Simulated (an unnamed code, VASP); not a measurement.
# Ga2S3 in two plane-wave programs

Aim: how closely do two programs agree when they are given the same cell, functional and k mesh? The cell is taken from a series of runs on this material, whose earlier steps may have relaxed, scaled, displaced or heated it; both programs get it as it stands.

Program: the unnamed code. Level of theory: plane waves, with VASP 6.6.1 beside it; BLYP with D3(BJ). Results are calculated unless marked as measured.

### Step 1. Set-up

It takes space group Cc (No. 9, monoclinic). The conventional cell has a = 11.107 Å, b = 6.395 Å, c = 7.021 Å, α = 90.00°, β = 121.17°, γ = 90.00°. Nearest to Ga lie 4 S at 2.19 to 2.33 Å. Ga has 4 S at 2.20 to 2.32 Å nearest. Nearest to S lie 2 Ga at 2.19 to 2.20 Å. S has 3 Ga at 2.31 to 2.32 Å nearest. Nearest to S lie 3 Ga at 2.31 to 2.33 Å. Farther neighbours and most contacts between anions are not listed.

### Step 2. The unnamed code: relaxation of cell and atoms, BLYP with D3(BJ)

The unnamed code runs on its default PAW (the set named soft_2) files.

The relaxed volume is the usual yardstick between codes: in a stiff, nearly cubic crystal its relative difference is about their pressure difference at one cell divided by the bulk modulus.

Contents of input.yaml:

```yaml
crystal:
  lattice:
    - [5.5535, -3.1975, 0.0]
    - [5.5535, 3.1975, 0.0]
    - [-3.6339226554, 0.0, 6.0074160114]
  atoms:
    - { symbol: Ga, position: [0.63979, 0.44447, 0.12512] }
    - { symbol: Ga, position: [0.44447, 0.63979, 0.62512] }
    - { symbol: Ga, position: [0.2682, 0.13232, 0.11559] }
    - { symbol: Ga, position: [0.13232, 0.2682, 0.61559] }
    - { symbol: S, position: [0.9089, 0.0811, 0.9838] }
    - { symbol: S, position: [0.0811, 0.9089, 0.4838] }
    - { symbol: S, position: [0.4303, 0.2453, 0.4999] }
    - { symbol: S, position: [0.2453, 0.4303, 0.9999] }
    - { symbol: S, position: [0.5901, 0.7581, 0.0084] }
    - { symbol: S, position: [0.7581, 0.5901, 0.5084] }
kpoints:
  mp_grid: { grid: [4, 4, 4] }
hamiltonian:
  xc: blyp
  dispersion: d3bj
scf:
  occupations: { method: gaussian, width: 0.02 }
output:
  forces: true
  stress: true
  eigenvalues: true
  write_density: true
  write_potential: true
  elf: true
  volumetric_format: npy
relax:
  adjacent_minimum: "off"
  f_tol: 0.005
  max_steps: 60
  cell: { stress_tol: 0.03 }
```

The run is started by

```sh
$ dft run input.yaml --threads 8 --pin off --max-ram 16384MiB --backend cpu --events-out ev --progress --plain --runs-dir out
```

Numbers of over 12 decimals in the logs are rounded to 6 here.

The log of the run:

```text
Engine: dft, aarch64-unknown-linux-gnu
Pseudopotentials: kind: paw
Pseudopotential: Ga, paw, valence charge 13, recommended cutoff 420 eV (normal), Ga.paw
Pseudopotential: S, paw, valence charge 6, recommended cutoff 420 eV (normal), S.paw
Functional definition: BLYP
  parameter beta = 0.0042
  parameter a = 0.04918
  parameter b = 0.132
  parameter c = 0.2533
  parameter d = 0.349
  exchange = b88_x(beta = beta)
  correlation = lyp_c(a = a, b = b, c = c, d = d)
Crystal: 10 atoms, lattice volume = 213.351 Å³
Basis set: ecut = 420 eV, 4167 PW (Γ), exchange–correlation on 90×90×96 points (8 copies of the dense FFT grid, shifted against one another)
Bands: 54, of which v1, the nominal top of the filled ones, is band 44 counted from 1 (43 counted from 0)
Symmetry: 2 space group operations
Space group: Cc (ITA 9), of the structure as read, at distance tolerance 6.0e-5 Å
k-points: 24 of 64 (time reversal used)
Non-local potential: Ga, projectors of the file, l = 0: 2, l = 1: 2, l = 2: 3, l = 3: 1
Non-local potential: S, projectors of the file, l = 0: 2, l = 1: 2, l = 2: 2
PAW form: soft (Blöchl's): semilocal exchange-correlation on the pseudo side does not see the compensation charge
PAW frozen core: Ga, regenerated for the run's functional, and the local potential with it (the file was generated under x = pbe(κ = 0.804, μ = 0.219515), c = pbe(β = 0.066725))
PAW frozen core: S, regenerated for the run's functional, and the local potential with it (the file was generated under x = pbe(κ = 0.804, μ = 0.219515), c = pbe(β = 0.066725))
PAW one-centre angular grid: Ga, 590 points (default); XC on 64 Gauss nodes
PAW one-centre angular grid: S, 110 points (default); XC on 64 Gauss nodes
Initial density: superposition of atomic densities (neutral atoms: chi_scale 0, normalization atom), corrected by the library's trained network
Initial wavefunctions: pseudopotential atomic-orbital guess
Functional: x = b88, c = lyp
SCF iter   1: F=—  HF=-20623.685920 eV  |F-HF|=—  |Δ(HF+E_count)|=         —  Δρ=6.42e-3  dr2=1.09e-1  ethr=1.77e-3  ⟨swp⟩=6.6  Hψ=5110  notcnv=0
preconditioner: auto → Resta (q_TF=auto, 2.354 Å⁻¹)  ε∞=3.9  [insulator: Δε(μ)=1.861 eV  Ē_g=14.000 eV  σ=0.020 eV  W_gap=1.00  n_scr=52 (ndim 8)  ℏωp=23.8 eV  f_vac=0.021  D(μ)=0.00/eV (n_scr^D=0)  ε∞_Penn≈3.9]
SCF iter   2: F=—  HF=-20623.652641 eV  |F-HF|=—  |Δ(HF+E_count)|=   3.33e-2  Δρ=2.56e-3  dr2=1.63e-2  ethr=1.23e-4  ⟨swp⟩=2.0  Hψ=1942  notcnv=0  defer=132
SCF iter   3: F=—  HF=-20623.647334 eV  |F-HF|=—  |Δ(HF+E_count)|=   5.31e-3  Δρ=8.85e-4  dr2=1.40e-3  ethr=1.85e-5  ⟨swp⟩=3.0  Hψ=2328  notcnv=0  defer=132
SCF iter   4: F=—  HF=-20623.646891 eV  |F-HF|=—  |Δ(HF+E_count)|=   4.44e-4  Δρ=2.75e-4  dr2=2.53e-4  ethr=1.59e-6  ⟨swp⟩=2.0  Hψ=2220  notcnv=0  defer=132
SCF iter   5: F=—  HF=-20623.646823 eV  |F-HF|=—  |Δ(HF+E_count)|=   6.78e-5  Δρ=9.43e-5  dr2=2.02e-5  ethr=2.88e-7  ⟨swp⟩=2.4  Hψ=2149  notcnv=0  defer=132
SCF iter   6: F=—  HF=-20623.646827 eV  |F-HF|=—  |Δ(HF+E_count)|=   4.11e-6  Δρ=1.87e-5  dr2=1.16e-6  ethr=2.30e-8  ⟨swp⟩=3.0  Hψ=2220  notcnv=0  defer=132
SCF iter   7: F=—  HF=-20623.646827 eV  |F-HF|=—  |Δ(HF+E_count)|=   3.85e-7  Δρ=5.66e-6  dr2=1.01e-7  ethr=1.31e-9  ⟨swp⟩=3.0  Hψ=2208  notcnv=0  defer=132
SCF iter   8: F=-20623.646827 eV  HF=-20623.646827 eV  |F-HF|=1.50e-9  |Δ(HF+E_count)|=   1.20e-8  Δρ=2.08e-6  dr2=9.75e-9  ethr=1.14e-10  ⟨swp⟩=13.3  Hψ=8877  notcnv=0
SCF 1 converged in 8 iterations: F = -20623.646827 eV  dr2 = 9.75e-9
  greatest PAW one-centre occupation: 0.995 electrons in one spin orbital (limit 2), on the Ga atom at site 1 (counted from 0), in its partial waves of l = 2
relax step   1: F+E_penalty+E_count = -20623.64682738 eV  Δ(F+E_penalty+E_count) = +0.000e0 eV  max|allowed force component| = 3.519e-1 eV/Å  Δτ_max = 0.0000 Å  P = +1.838 GPa  Ω = 213.351 Å³  (8 SCF iters, dr2 threshold 1.00e-7 eV, accepted)
[...]
relax step   4: F+E_penalty+E_count = -20623.72663095 eV  Δ(F+E_penalty+E_count) = -8.414e-4 eV  max|allowed force component| = 2.043e-2 eV/Å  Δτ_max = 0.0050 Å  P = -0.037 GPa  Ω = 212.954 Å³  energy of the carried Pulay correction = +6.874e-5 eV  (5 SCF iters, dr2 threshold 1.27e-7 eV, accepted)
[...]
relax step   5: F+E_penalty+E_count = -20623.72691818 eV  Δ(F+E_penalty+E_count) = -2.872e-4 eV  max|allowed force component| = 3.799e-3 eV/Å  Δτ_max = 0.0075 Å  P = -0.002 GPa  Ω = 212.787 Å³  energy of the carried Pulay correction = +9.767e-5 eV  (6 SCF iters, dr2 threshold 2.61e-8 eV, accepted)
[...]
relax step   6: F+E_penalty+E_count = -20623.72686405 eV  Δ(F+E_penalty+E_count) = +5.412e-5 eV  max|allowed force component| = 3.803e-3 eV/Å  Δτ_max = 0.0000 Å  P = -0.004 GPa  Ω = 212.787 Å³  stress off target by 2.17e-2 GPa  SCF on the basis re-selected at this cell (its energy is not comparable with the rows above)  (6 SCF iters)
basis re-selected at this cell: Δ(F+E_penalty+E_count) = +5.412e-5 eV, ΔP = -0.002 GPa vs the last step (what re-selecting the basis moved, of the pressure what is left beyond the Pulay correction that the steps carried, after the strain that the cell walked since its last selection, with what the two solves' SCF thresholds leave and, on support functions, any second-order correction that the steps lacked; it is no m [...]
SCF converged after 6 iterations
Free energy (F): -20623.726864 eV
Harris-Foulkes:  -20623.726864 eV  (|F-HF|=3.64e-12)
Internal energy: -20623.726864 eV  (E = F + TS)
E sigma→0 (E₀):  -20623.726864 eV
Fermi energy:    7.051255 eV
--- Per-component energies (eV) ---
  E_band       = -314.307979
  E_kinetic    = 1108.882522
  E_local      = -9920.746924  (includes V_loc(G=0)·N_el)
  E_nonlocal   = 1866.636988
  E_hartree    = 4529.347624
  E_xc         = -848.130867
  E_vxc        = -736.399605  (∫ρ·V_xc dr)
  E_paw        = -11645.116471  (= ΣΔE_a)
  E_vpaw       = -1691.375682  (= ΣTr[D̂ρ^β])
  E_aug_tail   = -0.000494  (compensation charges beyond the density's cutoff)
  E_ewald      = -5708.619262
  E_disp       = -6.151197  (pairwise vdW)
  E_core_change = 0.171217  (= ΣΔE_core)
  E_smearing   = -0.000000  (= −TS)
  E_closure    = 0.000000  (closes the sum)
  Σ components = -20623.726864   (vs F -20623.726864, Δ=0.00e0)
--- Forces (eV/Å), atoms counted from 1 ---
  atom   1  Ga    -0.00132508     0.00214953    -0.00089581
  atom   2  Ga    -0.00132508    -0.00214953    -0.00089581
  atom   3  Ga     0.00289837    -0.00056491    -0.00023959
  atom   4  Ga     0.00289837     0.00056491    -0.00023959
  atom   5  S     -0.00255885    -0.00380262     0.00238744
  atom   6  S     -0.00255885     0.00380262     0.00238744
  atom   7  S      0.00130597     0.00175529    -0.00220044
  atom   8  S      0.00130597    -0.00175529    -0.00220044
  atom   9  S     -0.00032045    -0.00118043     0.00094408
  atom  10  S     -0.00032045     0.00118043     0.00094408
  max |Σ_I F_I| component: 8.64e-6 eV/Å
--- Stress (GPa, compression-positive) ---
       -0.021621       0.000000      -0.001679
        0.000000       0.009770       0.000000
       -0.001679       0.000000       0.001148
  P = ⅓ Tr σ = -0.0036 GPa (-0.036 kbar)
--- Band table (eV; the first three rows and the last of 24) ---
  k-point 0: bands = [... 40 lower, 5.2188, 5.5836, 5.7424, 6.2272, 7.8753, 8.3716, 9.2977, 9.4910, ... 6 higher]
  k-point 1: bands = [... 40 lower, 5.1961, 5.2271, 5.6581, 5.9294, 8.5272, 8.6420, 9.6000, 9.6577, ... 6 higher]
  k-point 2: bands = [... 40 lower, 5.1313, 5.1313, 5.6753, 5.6753, 8.9591, 8.9591, 9.9045, 9.9045, ... 6 higher]
  k-point 23: bands = [... 40 lower, 4.7008, 4.7008, 5.6262, 5.6262, 8.5825, 8.5825, 9.4031, 9.4031, ... 6 higher]
--- Relaxed structure (5 steps of the walk, 5 accepted, 1 SCFs on fresh bases) ---
  F+E_penalty+E_count = -20623.72686405 eV   max|allowed force component| = 3.803e-3 eV/Å   (the final SCF, on the basis selected at the relaxed cell)
  cell:  # Å, volume = 212.7874 Å³
    - [5.519888, -3.187002, -0.013897]
    - [5.519888, 3.187002, -0.013897]
    - [-3.626962, 0.0, 6.057014]
  atoms:
    - { symbol: Ga, position: [0.639285, 0.444118, 0.123260] }
    - { symbol: Ga, position: [0.444118, 0.639285, 0.623260] }
    - { symbol: Ga, position: [0.270096, 0.129870, 0.117101] }
    - { symbol: Ga, position: [0.129870, 0.270096, 0.617101] }
    - { symbol: S, position: [0.908304, 0.070691, 0.980801] }
    - { symbol: S, position: [0.070691, 0.908304, 0.480801] }
    - { symbol: S, position: [0.441513, 0.235306, 0.503498] }
    - { symbol: S, position: [0.235306, 0.441513, 1.003498] }
    - { symbol: S, position: [0.600982, 0.758418, 0.00815005] }
    - { symbol: S, position: [0.758418, 0.600982, 0.508150] }
```

The job ended after 47 s (8 threads of Arm Neoverse N1, shared host; peak memory 0.9 GiB).

In the SCF lines HF is the Harris–Foulkes energy and dr2 the Hartree energy of the density residual, in eV; the loop may stop once dr2 is under the threshold and the program's other checks hold. Hψ counts applications of the Hamiltonian.

(Part 1 of 2 ends here.)

[Lines on the potential files, build, host, timing and source positions are cut from VASP's logs without a mark.]

[Logs are printed without paths, hosts, clocks, repeated set-up lines and the standing remarks that a program may print on its own settings, such as how far it seeks lower states.]

[Hosts, paths, dates, database ids (printed as entryN), source tags and the programs' standing remarks are cut or masked in the printed files.]

[VASP runs that did not converge can be left out without a line of their own.]
